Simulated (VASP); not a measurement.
# Sc12In12HN in VASP: further runs, part 2 of 2

VASP 6.6.1.

## (4) Single point, PBE+D3(BJ)

Input file INCAR:

```
SYSTEM = Sc12In12HN
ALGO = Fast ; EDIFF = 1E-6
ENCUT = 520 ; GGA = PE
ISIF = 2 ; ISMEAR = -1
IVDW = 12 ; LASPH = .TRUE.
LCHARG = .FALSE. ; LREAL = Auto
LWAVE = .FALSE. ; NBANDS = 166
NELM = 100 ; PREC = Accurate
SIGMA = 0.1
```

Input file KPOINTS:

```
k-points
0
G
  1 1 1
  0 0 0
```

Input file POSCAR:

```
Sc12In12HN
1.0
    9.0366650000      0.0000000000      0.0000000000
    0.0000000000      8.7594710000      0.0000000000
    0.0000000000      0.0000000000     17.5183330000
Sc In N H
12 12 1 1
Direct
    0.0000000000      0.0000000000      0.0570830569
    0.2503689138     -0.0008447999      0.1870383443
   -0.0004869053     -0.0000684973      0.3173475467
    0.0000000000      0.4999959472      0.0570830569
    0.2494061692      0.5003612661      0.1865188885
    0.0004869053      0.5003270175      0.3152583068
    0.4999964035      0.0000000000      0.0570830569
    0.7494579029     -0.0004794810      0.1877290493
    0.5075545016     -0.0092471338      0.3392331907
    0.4999964035      0.4999959472      0.0570830569
    0.7502435910      0.5008293309      0.1879573816
    0.4993656399      0.5006695039      0.3189230391
    0.2500037348      0.2500036817      0.0570830569
    0.0001881225      0.2499123520      0.1860850573
    0.2498156123      0.2500265142      0.3151555573
    0.2500037348      0.7499996290      0.0570830569
    0.0011729991      0.7502622019      0.1854228938
    0.2483659624      0.7498283858      0.3150470995
    0.7500001383      0.2500036817      0.0570830569
    0.4997418849      0.2495926980      0.1863704726
    0.7504317135      0.2500150979      0.3146646430
    0.7500001383      0.7499996290      0.0570830569
    0.4994541681      0.7503306992      0.1862505982
    0.7510514111      0.7504791100      0.3167595912
    0.5857249328      0.8865261384      0.3934906364
    0.6486906397      0.8605999152      0.4434040613
```

Potentials or basis: VASP PAW PBE potentials, release 64 (Sc_sv, In_d, N, H).

Launch:

```console
$ cat potpaw_PBE.64/Sc_sv/POTCAR potpaw_PBE.64/In_d/POTCAR potpaw_PBE.64/N/POTCAR potpaw_PBE.64/H/POTCAR > POTCAR
$ mpirun -np 1 vasp_gam > vasp.out
```

OUTCAR:

```text
SYSTEM = Sc12In12HN
   EDIFF = 1E-6
   ENCUT = 520
   GGA = PE
   ISIF = 2
   ISMEAR = -1
   IVDW = 12
   LASPH = .TRUE.
   LREAL = Auto
   NELM = 100
   PREC = Accurate
 IVDW          = 12

 ion  position               nearest neighbor table
   1  0.000  0.000  0.057-  17 3.14  14 3.15  22 3.15  19 3.15  16 3.15  13 3.15   2 3.21   8 3.22

   2  0.250  0.999  0.187-  18 3.13  23 3.13  17 3.13  15 3.14  20 3.14  14 3.15  16 3.15  13 3.16
                             7 3.20   1 3.21   3 3.22
   3  1.000  1.000  0.317-  24 3.13  18 3.14  21 3.14  15 3.15  14 3.18  17 3.18   8 3.20   2 3.22
[... 7 lines left out ...]
   7  0.500  0.000  0.057-  16 3.15  13 3.15  22 3.15  19 3.15  23 3.15  20 3.15   2 3.20   8 3.21

   8  0.749  1.000  0.188-  21 3.12  24 3.14  23 3.14  20 3.15  17 3.15  14 3.15  22 3.16  19 3.17
                             3 3.20   7 3.21   1 3.22
   9  0.508  0.991  0.339-  25 1.50  24 3.07  18 3.18  21 3.19  15 3.28  23 3.41  20 3.51
  10  0.500  0.500  0.057-  13 3.15  16 3.15  19 3.15  22 3.15  23 3.15  20 3.15   5 3.20  11 3.22

  11  0.750  0.501  0.188-  21 3.12  24 3.14  23 3.15  17 3.15  14 3.15  20 3.16  22 3.17  19 3.18
                             6 3.18   4 3.22  10 3.22  12 3.23
  12  0.499  0.501  0.319-  15 3.15  18 3.15  24 3.16  21 3.16  23 3.19  20 3.20  11 3.23   5 3.24
[... 21 lines left out ...]
  23  0.499  0.750  0.186-   2 3.13   8 3.14   5 3.15   7 3.15  11 3.15  10 3.15  12 3.19  16 3.19
                            18 3.20  22 3.20  24 3.22   9 3.41
  24  0.751  0.750  0.317-  25 2.34   9 3.07   3 3.13   8 3.14  11 3.14   6 3.14  12 3.16  23 3.22
                            17 3.23
  25  0.586  0.887  0.393-  26 1.07   9 1.50  24 2.34
  26  0.649  0.861  0.443-  25 1.07

  LATTYP: Found a simple orthorhombic cell.
 ALAT       =     8.7594710000
 B/A-ratio  =     1.0316450617
 C/A-ratio  =     1.9999304753

  Lattice vectors:

 A1 = (   0.0000000000,  -8.7594710000,   0.0000000000)
 A2 = (   9.0366650000,   0.0000000000,   0.0000000000)
 A3 = (   0.0000000000,   0.0000000000,  17.5183330000)

Analysis of symmetry for initial positions (statically):
=====================================================================
[... 176 lines left out ...]
   IVDW    =    12    specifies the selected vdW correction
   LEPSILON=     F    determine dielectric tensor
   LRPA    =     F    only Hartree local field effects (RPA)
 non-spin polarized calculation
 RMM-DIIS sequential band-by-band and
  energy-cutoff  :      520.00
  volume of cell :     1386.69
 maximum number of plane-waves:     18689
 NGX is ok and might be reduce to    70
   NGX = 33   NGY = 33   NGZ = 65

 number of electron     294.0000043 magnetization

 Free energy of the ion-electron system (eV)
  ---------------------------------------------------
  ext. energy  EPLUGINS =         0.00000000
  ---------------------------------------------------
  free energy    TOTEN  =      -114.27359847 eV

  energy without entropy =     -113.12566164  energy(sigma->0) =     -113.69963006

 E-fermi :   0.5725     XC(G=0):  -5.2983

 val. band max:        0.5652432748   @ k =   0.0000   0.0000   0.0000
 cond. band min:       0.6494911364   @ k =   0.0000   0.0000   0.0000
 fundamental gap:      0.0842478617
 Fermi energy:         0.5724894856

 k-point     1 :       0.0000    0.0000    0.0000
  band No.  band energies     occupation
      1     -49.6272      2.00000
      2     -49.5981      2.00000
      3     -49.5875      2.00000
      4     -49.5591      2.00000
      5     -49.5407      2.00000
      6     -49.5211      2.00000
[... 151 lines left out ...]
    158       1.4551      0.00029
    159       1.5229      0.00015
 [bands above 159 left out]

------------------------ aborting loop because EDIFF is reached ----------------------------------------

 Edisp (eV)   -6.46937

 E8    (eV) :    -3.2958

  FORCE on cell =-STRESS in cart. coord.  units (eV):
  Direction    XX          YY          ZZ          XY          YZ          ZX
  --------------------------------------------------------------------------------------
  -------------------------------------------------------------------------------------
  Total      -8.87584    -7.94770    12.09606    -8.31858   -11.61382     7.03986
  in kB     -10.25513    -9.18276    13.97577    -9.61128   -13.41859     8.13384
  external pressure =       -1.82 kB  Pullay stress =        0.00 kB

 VOLUME and BASIS-vectors are now :
 -----------------------------------------------------------------------------
  energy-cutoff  :      520.00
  volume of cell :     1386.69
      direct lattice vectors                 reciprocal lattice vectors
     9.036665000  0.000000000  0.000000000     0.110660293  0.000000000  0.000000000
     0.000000000  8.759471000  0.000000000     0.000000000  0.114162145  0.000000000
     0.000000000  0.000000000 17.518333000     0.000000000  0.000000000  0.057083057

 POSITION                                       TOTAL-FORCE (eV/Angst)
 -----------------------------------------------------------------------------------
      0.00000      0.00000      1.00000        -0.018952      0.005008      0.165541
      2.26250      8.75207      3.27660         0.015127     -0.037805      0.044194
      9.03226      8.75887      5.55940         0.095743      0.075415     -0.147995
      0.00000      4.37970      1.00000        -0.026760      0.002903     -0.022645
      2.25380      4.38290      3.26750         0.054076     -0.037604      0.014203
      0.00440      4.38260      5.52280        -0.146896      0.046124      0.090477
[... 18 lines left out ...]
      5.29300      7.76550      6.89330         9.771983    -11.500469     14.251294
      5.86200      7.53840      7.76770        -0.812604     -0.124739     -0.866939
 -----------------------------------------------------------------------------------
    total drift:                                0.003409      0.001699     -0.053384

  FREE ENERGIE OF THE ION-ELECTRON SYSTEM (eV)
  ---------------------------------------------------
  free  energy   TOTEN  =      -120.7429643602 eV

  energy  without entropy=     -119.5950275306  energy(sigma->0) =     -120.16899595
```

OSZICAR:

```text
N       E                     dE             d eps       ncg     rms          rms(c)
DAV:   1     0.590341784126E+04    0.59034E+04   -0.14002E+05   340   0.194E+03
DAV:   2     0.667820144024E+03   -0.52356E+04   -0.51915E+04   380   0.683E+02
DAV:   3    -0.637999307784E+02   -0.73162E+03   -0.71211E+03   468   0.364E+02
[... 13 lines left out ...]
RMM:  70    -0.114273595368E+03   -0.10507E-05   -0.10495E-05   122   0.114E-03    0.853E-03
RMM:  71    -0.114273594709E+03    0.65901E-06   -0.16637E-05   308   0.809E-03    0.734E-03
RMM:  72    -0.114273596540E+03   -0.18310E-05   -0.11698E-05   272   0.525E-03    0.863E-03
RMM:  73    -0.114273598195E+03   -0.16552E-05   -0.11360E-05   268   0.484E-03    0.745E-03
RMM:  74    -0.114273598474E+03   -0.27952E-06   -0.89390E-06   253   0.484E-03
   1 F= -.12074296E+03 E0= -.12016900E+03  d E =-.114794E+01
```

stdout:

```text
POSCAR found type information on POSCAR ScInN H
 POSCAR found :  4 types and      26 ions
 scaLAPACK will be used
 LDA part: xc-table for (Slater+PW92), standard interpolation
 POSCAR, INCAR and KPOINTS ok, starting setup
 FFT: planning ... GRIDC
 FFT: planning ... GRID_SOFT
 FFT: planning ... GRID
 WAVECAR not read
 entering main loop
```

Run time: 14 min. Hardware: 1 thread of AMD EPYC 9R45 (Zen 5), shared host; peak memory 1.3 GiB.

Results:

```
Free energy                : -120.7430 eV
Largest force              : 20.757 eV/Å
Band gap on the k mesh     : 0.08 eV, direct
Dispersion energy per atom : -0.249 eV
```

Forces in eV/Å, atoms in the order of the input:
```
Sc   -0.019   0.005   0.166
Sc    0.015  -0.038   0.044
Sc    0.096   0.075  -0.148
Sc   -0.027   0.003  -0.023
Sc    0.054  -0.038   0.014
Sc   -0.147   0.046   0.090
Sc   -0.036   0.071  -0.046
Sc    0.053   0.018  -0.234
Sc   -9.332  11.621 -12.799
Sc    0.029   0.023  -0.071
Sc   -0.111   0.033   0.093
Sc   -0.082  -0.129  -0.233
In    0.177  -0.030  -0.003
In   -0.004  -0.050  -0.015
In   -0.118   0.155   0.115
In   -0.011  -0.002   0.060
In    0.131   0.124  -0.217
In   -0.231  -0.094   0.031
In   -0.020   0.001  -0.027
In   -0.046   0.071  -0.069
In    0.160   0.099   0.080
In   -0.022  -0.032  -0.003
In    0.035  -0.008   0.081
In    0.495  -0.299  -0.271
N     9.772 -11.500  14.251
H    -0.813  -0.125  -0.867
```

Caveat: spin-orbit coupling is left out, which moves the levels of the heavy elements. PBE gaps usually lie below the measured ones, often by a third to a half.
